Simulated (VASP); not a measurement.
# CdAg (Amm2) in VASP: notebook

The runs below take CdAg through single point, with PBEsol.

All numbers are computed with VASP 6.6.1; they aren't measurements. Logs are shortened: lines on timing, memory, paths and dates and some standing lists are left out, and cuts for length are marked.

**1. The cell of the first run**

It takes space group Amm2 (No. 38, orthorhombic). Conventional cell: a = 4.386 Å, b = 2.732 Å, c = 4.746 Å, α = 90.00°, β = 90.00°, γ = 90.00°. Cd (site symmetry mm2) has 6 Ag at 2.70 Å and 6 Cd at 2.73 to 2.74 Å within 3.6 Å. Ag (site symmetry mm2) has 6 Cd at 2.70 Å and 6 Ag at 2.73 to 2.74 Å within 3.6 Å.

**2. Single point, PBEsol**

File INCAR:

```
SYSTEM = CdAg
ALGO = Normal
EDIFF = 1E-6
ENCUT = 630
GGA = PS
GGA_COMPAT = .False.
ISIF = 2
ISMEAR = -1
LASPH = .True.
LCHARG = .False.
LREAL = .False.
LWAVE = .False.
NBANDS = 26
NELM = 120
PREC = Accurate
SIGMA = 0.05
```

File KPOINTS:

```
k-points
0
Gamma
  8 14 14
  0 0 0
```

File POSCAR:

```
CdAg
1.0
    4.3859629721      0.0000000000      0.0000000000
    0.0000000000      1.3662381067      2.3732437844
    0.0000000000     -1.3662381067      2.3732437844
Cd Ag
1 1
Direct
    0.5000000000      0.6660401679      0.6660401679
    0.0000000000      0.3339598321      0.3339598321
```

Potentials or basis: VASP PAW PBE potentials, release 64 (Cd_sv_GW, Ag_sv_GW).

Started as:

```
$ cat potpaw_PBE.64/Cd_sv_GW/POTCAR potpaw_PBE.64/Ag_sv_GW/POTCAR > POTCAR
$ mpirun -np 1 vasp_std > vasp.out
```

OUTCAR:

```text
SYSTEM = CdAg
   EDIFF = 1E-6
   ENCUT = 630
   GGA = PS
   ISIF = 2
   ISMEAR = -1
   LASPH = .True.
   LREAL = .False.
   NELM = 120
   PREC = Accurate

 ion  position               nearest neighbor table
   1  0.500  0.666  0.666-
   2  0.000  0.334  0.334-

  LATTYP: Found a base centered orthorhombic cell.
 ALAT       =     2.7324762134
 B/A-ratio  =     1.7370645518
 C/A-ratio  =     1.6051239351

  Lattice vectors:

 A1 = (   0.0000000000,   1.3662381067,  -2.3732437844)
 A2 = (   0.0000000000,   1.3662381067,   2.3732437844)
 A3 = (   4.3859629721,   0.0000000000,   0.0000000000)

Analysis of symmetry for initial positions (statically):
=====================================================================
 Subroutine PRICEL returns:
 Original cell was already a primitive cell.

 Routine SETGRP: Setting up the symmetry group for a
 base centered orthorhombic supercell.

 Subroutine GETGRP returns: Found  4 space group operations
 (whereof  4 operations were pure point group operations)
 out of a pool of  8 trial point group operations.

The static configuration has the point symmetry C_2v.

Analysis of symmetry for dynamics (positions and initial velocities):
=====================================================================
 Subroutine PRICEL returns:
 Original cell was already a primitive cell.

 Routine SETGRP: Setting up the symmetry group for a
 base centered orthorhombic supercell.

 Subroutine GETGRP returns: Found  4 space group operations
 (whereof  4 operations were pure point group operations)
 out of a pool of  8 trial point group operations.

The dynamic configuration has the point symmetry C_2v.

 Subroutine INISYM returns: Found  4 space group operations
 (whereof  4 operations are pure point group operations),
 and found     1 'primitive' translations

----------------------------------------------------------------------------------------

                                     Primitive cell

  volume of cell :      28.4422

  direct lattice vectors                    reciprocal lattice vectors
     4.385962972  0.000000000  0.000000000     0.228000101  0.000000000  0.000000000
     0.000000000  1.366238107  2.373243784     0.000000000  0.365968419  0.210682107
     0.000000000 -1.366238107  2.373243784     0.000000000 -0.365968419  0.210682107

  length of vectors
     4.385962972  2.738410602  2.738410602     0.228000101  0.422279332  0.422279332

  position of ions in fractional coordinates (direct lattice)
     0.500000000  0.666040168  0.666040168
     0.000000000  0.333959832  0.333959832

  ion indices of the primitive-cell ions
   primitive index   ion index
                 1           1
                 2           2

----------------------------------------------------------------------------------------

 KPOINTS: k-points

Automatic generation of k-mesh.
 Grid dimensions read from file:
 generate k-points for:    8   14   14

 Generating k-lattice:

  Cartesian coordinates                     Fractional coordinates (reciprocal lattice)
     0.028500013  0.000000000  0.000000000     0.125000000  0.000000000  0.000000000
     0.000000000  0.026140601  0.015048722     0.000000000  0.071428571  0.000000000
     0.000000000 -0.026140601  0.015048722     0.000000000  0.000000000  0.071428571

  Length of vectors
     0.028500013  0.030162809  0.030162809

  Shift w.r.t. Gamma in fractional coordinates (k-lattice)
     0.000000000  0.000000000  0.000000000

 Subroutine IBZKPT returns following result:
 ===========================================

 Found    285 irreducible k-points:

 Following reciprocal coordinates:
            Coordinates               Weight
  0.000000  0.000000  0.000000      1.000000
  0.125000  0.000000  0.000000      2.000000
  0.250000  0.000000  0.000000      2.000000
  0.375000  0.000000  0.000000      2.000000
  0.500000  0.000000  0.000000      1.000000
  0.000000  0.071429 -0.000000      4.000000
[... 16 lines left out ...]
  0.250000  0.285714  0.000000      8.000000
  0.375000  0.285714  0.000000      8.000000
 [... further k-points ...]
   k-points           NKPTS =    285   k-points in BZ     NKDIM =    285   number of bands    NBANDS=     26
   number of dos      NEDOS =    301   number of ions     NIONS =      2
   total plane-waves  NPLWV =  20736
   dimension x,y,z NGX =    36 NGY =   24 NGZ =   24
   dimension x,y,z NGXF=    72 NGYF=   48 NGZF=   48
   ions per type =               1   1
   NGX,Y,Z   is equivalent  to a cutoff of  13.65, 14.57, 14.57 a.u.
   NGXF,Y,Z  is equivalent  to a cutoff of  27.29, 29.14, 29.14 a.u.
 SYSTEM =  CdAg
   PREC   = accura    normal or accurate (medium, high low for compatibility)
   ISTART =      0    job   : 0-new  1-cont  2-samecut
   ICHARG =      2    charge: 1-file 2-atom 10-const
   ISPIN  =      1    spin polarized calculation?
   LNONCOLLINEAR =      F non collinear calculations
   LSORBIT =      F    spin-orbit coupling
   LASPH  =      T    aspherical Exc in radial PAW
   ENCUT  =  630.0 eV  46.30 Ry    6.80 a.u.   8.98  5.60  5.60*2*pi/ulx,y,z
   NELM   =    120;   NELMIN=  2; NELMDL= -5     # of ELM steps
   EDIFF  = 0.1E-05   stopping-criterion for ELM
   LREAL  =      F    real-space projection
   EDIFFG = 0.1E-04   stopping-criterion for IOM
   NSW    =      0    number of steps for IOM
   IBRION =     -1    ionic relax: 0-MD 1-quasi-New 2-CG
   NFREE  =      0    steps in history (QN), initial steepest desc. (CG)
   ISIF   =      2    stress and relaxation
   ISYM   =      2    0-nonsym 1-usesym 2-fastsym
   POTIM  = 0.5000    time-step for ionic-motion
   TEBEG  =    0.0;   TEEND  =   0.0 temperature during run
   PSTRESS=    0.0 pullay stress
   NELECT =      39.0000    total number of electrons
   NUPDOWN=      -1.0000    fix difference up-down
   EMIN   =  10.00;   EMAX   =-10.00  energy-range for DOS
   EFERMI =   0.00;   METHOD = LEGACY
   ISMEAR =    -1;   SIGMA  =   0.05  broadening in eV -4-tet -1-fermi 0-gaus
   EFERMI_NEDOS =   21; number of points for ismear=-14 and -15
   IALGO  =     38    algorithm
   IMIX   =      4    mixing-type and parameters
     AMIX     =   0.40;   BMIX     =  1.00
     AMIX_MAG =   1.60;   BMIX_MAG =  1.00
  volume/ion in A,a.u.               =      14.22        95.97
  Fermi-wavevector in a.u.,A,eV,Ry     =   1.818759  3.436956 45.006493  3.307884
  Thomas-Fermi vector in A             =   2.875686
   LORBIT       =      0    0 simple, 1 ext, 2 COOP (PROOUT), +10 PAW based schemes
   GGA     = PS    functional components
   LHFCALC =     F    Hartree Fock is set to
   AEXX    =    0.0000 exact exchange contribution
   IVDW    =     0    specifies the selected vdW correction
   LEPSILON=     F    determine dielectric tensor
   LRPA    =     F    only Hartree local field effects (RPA)
 non-spin polarized calculation
  energy-cutoff  :      630.00
  volume of cell :       28.44
 maximum number of plane-waves:      1041
 NGX is ok and might be reduce to    36
   NGX = 17   NGY = 11   NGZ = 11

 number of electron      39.0000008 magnetization

 Free energy of the ion-electron system (eV)
  ---------------------------------------------------
  ext. energy  EPLUGINS =         0.00000000
  ---------------------------------------------------
  free energy    TOTEN  =        -1.76722298 eV

  energy without entropy =       -1.76219673  energy(sigma->0) =       -1.76470985

 E-fermi :  10.9103     XC(G=0): -13.9869

 val. band max:       10.9086209448   @ k =   0.1250   0.2857   0.0714
 cond. band min:      10.9105170960   @ k =   0.1250  -0.2143   0.0714
 fundamental gap:      0.0018961512
 Fermi energy:        10.9102909019

 k-point     1 :       0.0000    0.0000    0.0000
  band No.  band energies     occupation
      1     -92.7721      2.00000
      2     -82.2244      2.00000
      3     -53.8237      2.00000
      4     -53.7920      2.00000
      5     -53.7917      2.00000
      6     -45.7920      2.00000
[... 18 lines left out ...]
     25      28.7049      0.00000
     26      28.8074      0.00000

 k-point     2 :       0.1250    0.0000    0.0000
  band No.  band energies     occupation
      1     -92.7721      2.00000
      2     -82.2245      2.00000
      3     -53.8234      2.00000
      4     -53.7920      2.00000
      5     -53.7918      2.00000
      6     -45.7926      2.00000
[... 18 lines left out ...]
     25      28.6519      0.00000
     26      28.7498      0.00000

 k-point     3 :       0.2500    0.0000    0.0000
  band No.  band energies     occupation
      1     -92.7721      2.00000
      2     -82.2245      2.00000
      3     -53.8228      2.00000
      4     -53.7921      2.00000
      5     -53.7919      2.00000
      6     -45.7940      2.00000
[... 18 lines left out ...]
     25      28.6026      0.00000
     26      28.6892      0.00000

 k-point     4 :       0.3750    0.0000    0.0000
  band No.  band energies     occupation
      1     -92.7721      2.00000
      2     -82.2245      2.00000
      3     -53.8221      2.00000
      4     -53.7920      2.00000
      5     -53.7918      2.00000
      6     -45.7953      2.00000
[... 18 lines left out ...]
     25      28.7219      0.00000
     26      28.7700      0.00000

 k-point     5 :       0.5000    0.0000    0.0000
  band No.  band energies     occupation
      1     -92.7721      2.00000
      2     -82.2245      2.00000
      3     -53.8219      2.00000
      4     -53.7920      2.00000
      5     -53.7918      2.00000
      6     -45.7959      2.00000
[... 18 lines left out ...]
     25      28.8358      0.00000
     26      28.9803      0.00000

 k-point     6 :       0.0000    0.0714   -0.0000
  band No.  band energies     occupation
      1     -92.7713      2.00000
      2     -82.2232      2.00000
      3     -53.8227      2.00000
      4     -53.7995      2.00000
      5     -53.7939      2.00000
      6     -45.7907      2.00000
[... 427 lines left out ...]
 k-point    21 :       0.0000    0.2857    0.0000
  band No.  band energies     occupation
      1     -92.7626      2.00000
      2     -82.2087      2.00000
      3     -53.8859      2.00000
      4     -53.8159      2.00000
      5     -53.8115      2.00000
      6     -45.7752      2.00000
[... 18 lines left out ...]
     25      25.6789      0.00000
     26      27.3151      0.00000

 k-point    22 :       0.1250    0.2857    0.0000
  band No.  band energies     occupation
      1     -92.7626      2.00000
      2     -82.2087      2.00000
      3     -53.8859      2.00000
      4     -53.8159      2.00000
      5     -53.8114      2.00000
      6     -45.7754      2.00000
[... 18 lines left out ...]
     25      26.0212      0.00000
     26      27.3085      0.00000

 k-point    23 :       0.2500    0.2857    0.0000
  band No.  band energies     occupation
      1     -92.7626      2.00000
      2     -82.2087      2.00000
      3     -53.8860      2.00000
      4     -53.8159      2.00000
      5     -53.8112      2.00000
      6     -45.7758      2.00000
[... 18 lines left out ...]
     25      25.9020      0.00000
     26      27.3747      0.00000

 k-point    24 :       0.3750    0.2857    0.0000
  band No.  band energies     occupation
      1     -92.7626      2.00000
      2     -82.2087      2.00000
      3     -53.8861      2.00000
      4     -53.8159      2.00000
      5     -53.8111      2.00000
      6     -45.7762      2.00000
[... 18 lines left out ...]
     25      25.1709      0.00000
     26      26.8842      0.00000

 [... further k-points ...]
[... 5 lines left out ...]
  --------------------------------------------------------------------------------------
  -------------------------------------------------------------------------------------
  Total        7.9874315      7.9912975      7.9594678      0.0000000      0.0000000      0.0000000
  in kB      449.9393994    450.1571742    448.3641790      0.0000000      0.0000000      0.0000000
  external PRESSURE =     449.4869175 kB  Pullay stress =       0.0000000 kB

 VOLUME and BASIS-vectors are now :
 -----------------------------------------------------------------------------
  energy-cutoff  :      630.00
  volume of cell :       28.44
      direct lattice vectors                 reciprocal lattice vectors
     4.385962972  0.000000000  0.000000000     0.228000101  0.000000000  0.000000000
     0.000000000  1.366238107  2.373243784     0.000000000  0.365968419  0.210682107
     0.000000000 -1.366238107  2.373243784     0.000000000 -0.365968419  0.210682107

 POSITION                                       TOTAL-FORCE (eV/Angst)
 -----------------------------------------------------------------------------------
      2.19298      0.00000      3.16135         0.000000      0.000000      0.001233
      0.00000      0.00000      1.58514         0.000000      0.000000     -0.001233
 -----------------------------------------------------------------------------------
    total drift:                                0.000000      0.000000      0.000476

  FREE ENERGIE OF THE ION-ELECTRON SYSTEM (eV)
  ---------------------------------------------------
  free  energy   TOTEN  =        -1.7672229816 eV

  energy  without entropy=       -1.7621967257  energy(sigma->0) =       -1.76470985
```

Run time: 3.1 min. Hardware: 1 thread of Intel Xeon Platinum 8259CL at 2.50GHz (Skylake/Cascade Lake), shared host; peak memory 0.48 GiB.

What came out:

- Free energy: -1.7672 eV
- Pressure: 44.9 GPa
- Band gap on the k mesh: zero (an odd number of electrons rules out a gap without spin polarisation)

Caveat: the cell stands under pressure; the PAW data sets were made with another functional, which shifts forces and pressure a little.

(Part 1 of 2 ends here.)

The gap in the log of VASP goes by the Fermi energy; the results here count the filled bands.